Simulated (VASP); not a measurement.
# A vacancy on the O site in a supercell of HfO2, part 6 of 9

Wanted: what a vacancy on the O site costs in HfO2 and how the lattice relaxes round it. The start is a cell from a database of measured crystal structures.

VASP 6.6.1, plane waves and PAW; the level of theory is named at each step.

So far. Step 6 (Reference Hf): The run ended after 4 ionic steps, 0.037 eV below its first step, once forces and stress met EDIFFG = -0.02. Step 6 (Reference Hf): Energy at zero smearing: -21.08416 eV.

## Step 7: The defect cell

This step: PBEsol; plane waves and PAW (Hf, O) (VASP 6.6.1).

System of this step: Hf16O31. The cell holds 47 atoms: 16 Hf and 31 O. Its edges and angles: a = 9.258 Å, b = 8.249 Å, c = 9.258 Å, α = 110.8°, β = 113.9°, γ = 108.2°. It derives from HfO2. Nearest the centre at fractional (0.505, 0.456, 0.118): Hf1 at 1.99 Å, Hf6 at 2.03 Å, Hf14 at 2.14 Å, O41 at 2.50 Å, O24 at 2.54 Å, O28 at 2.73 Å, O29 at 2.74 Å, O21 at 2.77 Å.

Atoms within 3.3 Å of the defect's centre start slightly displaced, with symmetry off, so that a distortion can develop. The atoms relax at the host's fixed cell.

File INCAR:

```
SYSTEM = Hf16O31
PREC = Normal
ENCUT = 400
EDIFF = 1E-05
NELM = 120
ISMEAR = 0
SIGMA = 0.05
LREAL = Auto
ALGO = Fast
GGA = PS
NBANDS = 160
LASPH = .TRUE.
LORBIT = 11
LWAVE = True
LCHARG = .TRUE.
KPAR = 4
NCORE = 2
IBRION = 2
NSW = 50
ISIF = 2
EDIFFG = -0.03
POTIM = 0.4
MAXMIX = 40
ISYM = 0
```

File POSCAR:

```
Hf16O31
1.0
   -5.8480060744      5.0519912484      5.0973702803
    4.1261606382     -5.0519912484      5.0499820617
    5.8480060744      5.0519912484     -5.0973702803
Hf O
16 31
Direct
    0.5833812500      0.4949286800      0.3673516300
    0.0818768200      0.9923264200      0.3670382700
    0.0818768200      0.4923264200      0.8670382700
    0.5818768200      0.9923264200      0.8670382700
    0.8747118500      0.7576735800      0.8395504000
    0.3721497100      0.2543615800      0.8355685900
    0.3747118500      0.7576735800      0.3395504000
    0.8747118500      0.2576735800      0.3395504000
    0.4181231800      0.5076735800      0.6329617300
    0.9181231800      0.0076735800      0.6329617300
    0.9181231800      0.5076735800      0.1329617300
    0.4181231800      0.0076735800      0.1329617300
    0.1252881500      0.2423264200      0.1604496000
    0.6260502500      0.7520956500      0.1619800900
    0.6252881500      0.2423264200      0.6604496000
    0.1252881500      0.7423264200      0.6604496000
    0.0048688100      0.9563200200      0.1176422900
    0.0048688100      0.4563200200      0.6176422900
    0.5048688100      0.9563200200      0.6176422900
    0.6613222700      0.7936799800      0.7985487900
    0.1629893300      0.2983950100      0.7946501900
    0.1613222700      0.7936799800      0.2985487900
    0.6671388300      0.3006662900      0.3075591800
    0.4972776000      0.5393881300      0.8762284000
    0.9951311900      0.0436799800      0.8823577100
    0.9951311900      0.5436799800      0.3823577100
    0.4951311900      0.0436799800      0.3823577100
    0.3343192900      0.2006192300      0.1978667900
    0.8422511000      0.7044724100      0.1997737600
    0.8386777300      0.2063200200      0.7014512100
    0.3386777300      0.7063200200      0.7014512100
    0.8616918800      0.7143103300      0.5947293400
    0.3616918800      0.2143103300      0.5947293400
    0.3660930900      0.7135056900      0.0925085500
    0.8616918800      0.2143103300      0.0947293400
    0.3801213000      0.5339721200      0.3917273200
    0.8804190100      0.0356896700      0.3973815500
    0.8804190100      0.5356896700      0.8973815500
    0.3823815100      0.0427192700      0.8979452600
    0.1383081200      0.2856896700      0.4052706600
    0.6410490400      0.7883338200      0.4101862400
    0.6356102400      0.2787048300      0.9001817700
    0.1383081200      0.7856896700      0.9052706600
    0.6195809900      0.4643103300      0.6026184500
    0.1195809900      0.9643103300      0.6026184500
    0.1195809900      0.4643103300      0.1026184500
    0.6195809900      0.9643103300      0.1026184500
```

File KPOINTS:

```
Automatic mesh
0
Gamma
2 2 2
0 0 0
```

Potentials, in the order of the species: Hf and O (PBE family, release 64).

Started as:

```bash
$ mpirun -np 8 vasp_std
```

The program printed:

```text
[banner, memory and clock lines left out]
running    8 mpi-ranks, on    1 nodes
 distrk:  each k-point on    2 cores,    4 groups
 distr:  one band on    2 cores,    1 groups

 POSCAR found type information on POSCAR HfO
 POSCAR found :  2 types and      47 ions
 [... a notice as in an earlier step ...]

 LDA part: xc-table for (Slater+PW92), standard interpolation
 POSCAR, INCAR and KPOINTS ok, starting setup
 FFT: planning ... GRIDC
 FFT: planning ... GRID_SOFT
 FFT: planning ... GRID
 WAVECAR not read
 entering main loop
       N       E                     dE             d eps       ncg     rms          rms(c)
DAV:   1     0.122730318761E+04    0.12273E+04   -0.11323E+05  2560   0.119E+03
DAV:   2    -0.465391147987E+03   -0.16927E+04   -0.16443E+04  3184   0.295E+02
DAV:   3    -0.570026522662E+03   -0.10464E+03   -0.10394E+03  3072   0.791E+01
DAV:   4    -0.571792426725E+03   -0.17659E+01   -0.17599E+01  3208   0.104E+01
DAV:   5    -0.571826802589E+03   -0.34376E-01   -0.34335E-01  3104   0.131E+00    0.119E+02
RMM:   6    -0.497344155147E+03    0.74483E+02   -0.31848E+02  2560   0.377E+01    0.663E+01
RMM:   7    -0.497569139329E+03   -0.22498E+00   -0.45620E+01  2596   0.119E+01    0.202E+01
RMM:   8    -0.497054140630E+03    0.51500E+00   -0.58857E+00  2596   0.526E+00    0.309E+00
RMM:   9    -0.497145772650E+03   -0.91632E-01   -0.15585E+00  2796   0.227E+00    0.111E+00
RMM:  10    -0.497161180764E+03   -0.15408E-01   -0.23609E-01  2728   0.903E-01    0.607E-01
RMM:  11    -0.497162478817E+03   -0.12981E-02   -0.35662E-02  2833   0.341E-01    0.164E-01
RMM:  12    -0.497162546777E+03   -0.67960E-04   -0.45229E-03  2749   0.122E-01    0.128E-01
RMM:  13    -0.497162506022E+03    0.40756E-04   -0.12964E-03  2577   0.698E-02    0.424E-02
RMM:  14    -0.497162516962E+03   -0.10940E-04   -0.27902E-04  2700   0.329E-02    0.173E-02
RMM:  15    -0.497162518057E+03   -0.10954E-05   -0.97002E-05  2352   0.183E-02
   1 F= -.49716252E+03 E0= -.49716252E+03  d E =-.497163E+03
 curvature:   0.00 expect dE= 0.000E+00 dE for cont linesearch  0.000E+00
 trial: gam= 0.00000 g(F)=  0.112E+01 g(S)=  0.000E+00 ort = 0.000E+00 (trialstep = 0.100E+01)
 search vector abs. value=  0.112E+01
 bond charge predicted
       N       E                     dE             d eps       ncg     rms          rms(c)
DAV:   1    -0.497282267482E+03   -0.11975E+00   -0.16120E+02  2672   0.353E+01    0.607E+00
RMM:   2    -0.497559784440E+03   -0.27752E+00   -0.39839E+00  2560   0.509E+00    0.277E+00
RMM:   3    -0.497516813595E+03    0.42971E-01   -0.43836E-01  2590   0.163E+00    0.140E+00
RMM:   4    -0.497514548665E+03    0.22649E-02   -0.15508E-01  2589   0.829E-01    0.510E-01
RMM:   5    -0.497519414878E+03   -0.48662E-02   -0.71112E-02  2679   0.514E-01    0.468E-01
RMM:   6    -0.497516492864E+03    0.29220E-02   -0.12711E-02  2641   0.233E-01    0.146E-01
RMM:   7    -0.497516531289E+03   -0.38424E-04   -0.49790E-03  2597   0.131E-01    0.817E-02
RMM:   8    -0.497516584558E+03   -0.53270E-04   -0.91541E-04  2873   0.508E-02    0.497E-02
RMM:   9    -0.497516574193E+03    0.10365E-04   -0.40193E-04  2563   0.406E-02    0.239E-02
RMM:  10    -0.497516564199E+03    0.99947E-05   -0.53499E-05  2195   0.157E-02
   2 F= -.49751656E+03 E0= -.49751656E+03  d E =-.354046E+00
[... from here on, the cycles between the ionic steps are left out ...]
   3 F= -.49757301E+03 E0= -.49757301E+03  d E =-.410497E+00
   4 F= -.49767672E+03 E0= -.49767672E+03  d E =-.103701E+00
   5 F= -.49767996E+03 E0= -.49767996E+03  d E =-.106941E+00
   6 F= -.49773742E+03 E0= -.49773742E+03  d E =-.574651E-01
   7 F= -.49774359E+03 E0= -.49774359E+03  d E =-.636355E-01
   8 F= -.49778219E+03 E0= -.49778219E+03  d E =-.386014E-01
   9 F= -.49778482E+03 E0= -.49778482E+03  d E =-.412318E-01
  10 F= -.49782043E+03 E0= -.49782043E+03  d E =-.356098E-01
  11 F= -.49783721E+03 E0= -.49783721E+03  d E =-.523908E-01
  12 F= -.49786171E+03 E0= -.49786171E+03  d E =-.244948E-01
  13 F= -.49787809E+03 E0= -.49787809E+03  d E =-.408798E-01
  14 F= -.49790613E+03 E0= -.49790613E+03  d E =-.280355E-01
  15 F= -.49791925E+03 E0= -.49791925E+03  d E =-.411577E-01
  16 F= -.49793769E+03 E0= -.49793769E+03  d E =-.184405E-01
  17 F= -.49794365E+03 E0= -.49794365E+03  d E =-.243972E-01
  18 F= -.49795602E+03 E0= -.49795602E+03  d E =-.123713E-01
  19 F= -.49796069E+03 E0= -.49796069E+03  d E =-.170362E-01
  20 F= -.49797004E+03 E0= -.49797004E+03  d E =-.935825E-02
  21 F= -.49797229E+03 E0= -.49797229E+03  d E =-.116094E-01
  22 F= -.49798084E+03 E0= -.49798084E+03  d E =-.854410E-02
  23 F= -.49798295E+03 E0= -.49798295E+03  d E =-.106599E-01
  24 F= -.49799026E+03 E0= -.49799026E+03  d E =-.730291E-02
  25 F= -.49799110E+03 E0= -.49799110E+03  d E =-.814867E-02
  26 F= -.49799534E+03 E0= -.49799534E+03  d E =-.423991E-02
  27 F= -.49799536E+03 E0= -.49799536E+03  d E =-.425637E-02
  28 F= -.49799815E+03 E0= -.49799815E+03  d E =-.279267E-02
  29 F= -.49799840E+03 E0= -.49799840E+03  d E =-.304417E-02
  30 F= -.49799970E+03 E0= -.49799970E+03  d E =-.129354E-02
  31 F= -.49799972E+03 E0= -.49799972E+03  d E =-.131217E-02
  32 F= -.49800056E+03 E0= -.49800056E+03  d E =-.841959E-03
  33 F= -.49800057E+03 E0= -.49800057E+03  d E =-.856674E-03
  34 F= -.49800102E+03 E0= -.49800102E+03  d E =-.448221E-03
  35 F= -.49800103E+03 E0= -.49800103E+03  d E =-.456427E-03
  36 F= -.49800145E+03 E0= -.49800145E+03  d E =-.418354E-03
  37 F= -.49800145E+03 E0= -.49800145E+03  d E =-.418185E-03
  38 F= -.49800169E+03 E0= -.49800169E+03  d E =-.239616E-03
  39 F= -.49800169E+03 E0= -.49800169E+03  d E =-.245301E-03
  40 F= -.49800184E+03 E0= -.49800184E+03  d E =-.150419E-03
 trial-energy change:   -0.000150  1 .order   -0.000163   -0.000443    0.000116
 step:   0.8815(harm=  0.8815)  dis= 0.00132  next Energy=  -498.001868 (dE=-0.175E-03)
 bond charge predicted
       N       E                     dE             d eps       ncg     rms          rms(c)
DAV:   1    -0.498001835423E+03    0.40118E-05   -0.94199E-03  2656   0.275E-01    0.376E-02
RMM:   2    -0.498001850099E+03   -0.14676E-04   -0.15710E-04  2560   0.338E-02    0.268E-02
RMM:   3    -0.498001851776E+03   -0.16775E-05   -0.10704E-05  1545   0.866E-03
  41 F= -.49800185E+03 E0= -.49800185E+03  d E =-.159466E-03
 curvature:  -1.06 expect dE=-0.244E-03 dE for cont linesearch -0.241E-05
 trial: gam= 0.52220 g(F)=  0.231E-03 g(S)=  0.000E+00 ort = 0.467E-04 (trialstep = 0.107E+01)
 search vector abs. value=  0.540E-03
 reached required accuracy - stopping structural energy minimisation
 writing wavefunctions
```

Wall time 20 min (8 MPI ranks of AMD EPYC 7R13 (Zen 3), shared host); peak memory 3 GiB.

From OUTCAR (step 7):

```text
   k-points           NKPTS =      8   k-points in BZ     NKDIM =      8   number of bands    NBANDS=    160

   NELECT =     250.0000    total number of electrons

 E-fermi :   6.8846

 k-point     1 :       0.0000    0.0000    0.0000
  band No.  band energies     occupation
    ...
    121       3.3251      2.00000
    122       3.3325      2.00000
    123       3.4587      2.00000
    124       3.5927      2.00000
    125       6.4202      2.00000
    126       8.1125      0.00000
    127       8.1550      0.00000
    128       8.1933      0.00000
    129       8.2846      0.00000
    130       8.5982      0.00000
    ...

  Total       19.8471761     33.7362795     13.4671324     -2.3152755      0.5165888      7.0778228
  in kB       62.2397178    105.7952281     42.2322309     -7.2605842      1.6199958     22.1956863
  external PRESSURE =      70.0890589 kB  Pullay stress =       0.0000000 kB

 POSITION                                       TOTAL-FORCE (eV/Angst)
 -----------------------------------------------------------------------------------
      0.72842      2.26484      3.60190         0.005579     -0.008330     -0.005868
      5.77905     -2.73318      3.56025         0.003194      0.004720     -0.003901
      6.63666      2.30266     -1.52474        -0.007275      0.006954     -0.002075
      5.77258      2.30607      3.55517         0.000042     -0.009760     -0.002049
      2.90430      4.82707      4.00394         0.003491     -0.007465     -0.003845
      3.81805      4.86878     -1.06087         0.004206     -0.004722     -0.005786
      2.89864     -0.22258      4.00435         0.013048      0.016214      0.009550
     -2.08003      4.83711      4.04225         0.000643      0.002271      0.000100
      3.34376      2.74524      1.47564        -0.017255     -0.004197     -0.002308
     -1.65306      7.78914      1.49179        -0.000922      0.002645      0.007604
     -2.49723      2.73401      6.56161         0.000738     -0.002531      0.006159
     -1.66112      2.73650      1.49695         0.002637      0.008432     -0.006012
      1.20512      0.20564      1.05282         0.006257      0.004740      0.003556
      0.35455      0.21603      6.12291         0.012191      0.011397     -0.004142
      1.21418      5.25535      1.03910        -0.017257     -0.016969     -0.009004
      6.20491      0.20370      1.01963        -0.019387      0.005958      0.006808
     -1.16656      0.72091      9.24877         0.001077     -0.002686      0.002106
     -0.29665      5.75058      4.15788        -0.001391      0.002164     -0.004162
      4.67328      0.71472      4.14762        -0.001512     -0.013613      0.006613
      4.00622      3.24711      3.40911        -0.005089     -0.004330     -0.006945
      4.89272      3.29133     -1.67129         0.012886     -0.003055     -0.004811
      3.99600     -1.81798      3.42222         0.001194     -0.004649      0.001523
     -1.03345      3.17611      3.49880        -0.011990      0.003014      0.003788
      4.44420      4.35068      0.85666         0.005377     -0.002960     -0.001659
[...]
-----------------------------------------------------------------------------------
    total drift:                                0.066169      0.061454     -0.055526

  FREE ENERGIE OF THE ION-ELECTRON SYSTEM (eV)
  ---------------------------------------------------
  free  energy   TOTEN  =      -498.0018517762 eV

  energy  without entropy=     -498.0018517762  energy(sigma->0) =     -498.00185178

[... 4 parts as in an earlier step ...]

[... 10 further parts left out ...]
```

Step by step (22 of 41):

| step | energy less that of the first step (eV) | largest force (eV/Å) |
| --- | --- | --- |
| 1 | 0.0000 | 2.4745 |
| 3 | -0.4105 | 0.6764 |
| 5 | -0.5174 | 0.4561 |
| 7 | -0.5811 | 0.4205 |
| 9 | -0.6223 | 0.3875 |
| 11 | -0.6747 | 0.3878 |
| 12 | -0.6992 | 0.2834 |
| 14 | -0.7436 | 0.2411 |
| 16 | -0.7752 | 0.2477 |
| 18 | -0.7935 | 0.1603 |
| 20 | -0.8075 | 0.1295 |
| 22 | -0.8183 | 0.1041 |
| 24 | -0.8277 | 0.0929 |
| 26 | -0.8328 | 0.0895 |
| 28 | -0.8356 | 0.0583 |
| 30 | -0.8372 | 0.0642 |
| 31 | -0.8372 | 0.0546 |
| 33 | -0.8381 | 0.0410 |
| 35 | -0.8385 | 0.0497 |
| 37 | -0.8389 | 0.0329 |
| 39 | -0.8392 | 0.0315 |
| 41 | -0.8393 | 0.0258 |

The atoms that moved most (Å):

| atom | dx | dy | dz | length |
| --- | --- | --- | --- | --- |
| O23 | -0.171 | -0.229 | 0.148 | 0.322 |
| O29 | 0.143 | 0.121 | -0.141 | 0.235 |
| O26 | -0.091 | 0.142 | 0.127 | 0.211 |
| O18 | 0.085 | -0.141 | -0.120 | 0.204 |
| O31 | 0.096 | 0.135 | -0.119 | 0.204 |
| O27 | -0.090 | 0.118 | 0.122 | 0.192 |
| O22 | -0.081 | -0.132 | 0.114 | 0.192 |
| O19 | 0.068 | -0.125 | -0.107 | 0.178 |

Numbers from this step:

| Quantity | Value |
| --- | --- |
| electronic cycles | 244 |
| electrons | 250 |
| free energy (TOTEN) | -498.0019 eV |
| Fermi energy | 6.885 eV |

Valence density in the ab plane at fractional z = 0.118, through the centre, with atoms of Hf and O within 0.45 Å of it. It is the smooth field of the valence electrons, not physical close to the nuclei.

Ten steps, logarithmic in the rise over the least value, from '0' (0.0 e/Å³) to '9' (6.8 e/Å³), each cell a mean:
```
97410001222233589963101479
86310001222223588742002589
64100001123323456421002467
31000001245432333310001244
11100002467743222210111111
11110013699853222222222100
22211124799743211223443111
22211124676432221234553211
22223223443222321234543222
12355432221112221234433221
24688631000122221122222221
35899631001122211001122222
36898520001222210000122223
35776310001222110000112222
23443200001111100000123443
22332100111111110000135664
32222112221111121101358975
32212233432111222112479985
22111345542112222112478863
22212356542122222222356532
33322345432222223433233222
65321233322211346753211135
87421112222223479974100258
```
Columns run along a (9.3 Å), rows up along b (8.2 Å). Atoms in or near the plane, at fractional coordinates: Hf at (0.92, 0.51), Hf at (0.42, 0.01), Hf at (0.12, 0.24), Hf at (0.63, 0.74), O at (0.98, 0.95), O at (0.36, 0.71), O at (0.86, 0.21), O at (0.12, 0.46), O at (0.62, 0.97).

The run ended after 41 ionic steps, 0.839 eV below its first step, once the forces on the free atoms met EDIFFG = -0.03.

The 3 first neighbours (Hf) lie 2.02 Å from the site on average (1.99 to 2.07) in the perfect crystal and 1.99 Å on average after the relaxation (-1.8 %, spread from 1.93 to 2.08 Å).

(Continued in part 7 of 9.)

[Lines on the potential files, build, host, timing and source positions are cut from VASP's logs without a mark.]

[Logs are printed without paths, hosts, clocks, repeated set-up lines and the standing remarks that a program may print on its own settings, such as how far it seeks lower states.]

[Hosts, paths, dates, database ids (printed as entryN), source tags and the programs' standing remarks are cut or masked in the printed files.]

[Runs that stopped without an error message from VASP are left out.]

[In band tables of VASP the shares of atoms and orbitals are scaled to a sum of 1 inside the atoms' spheres.]
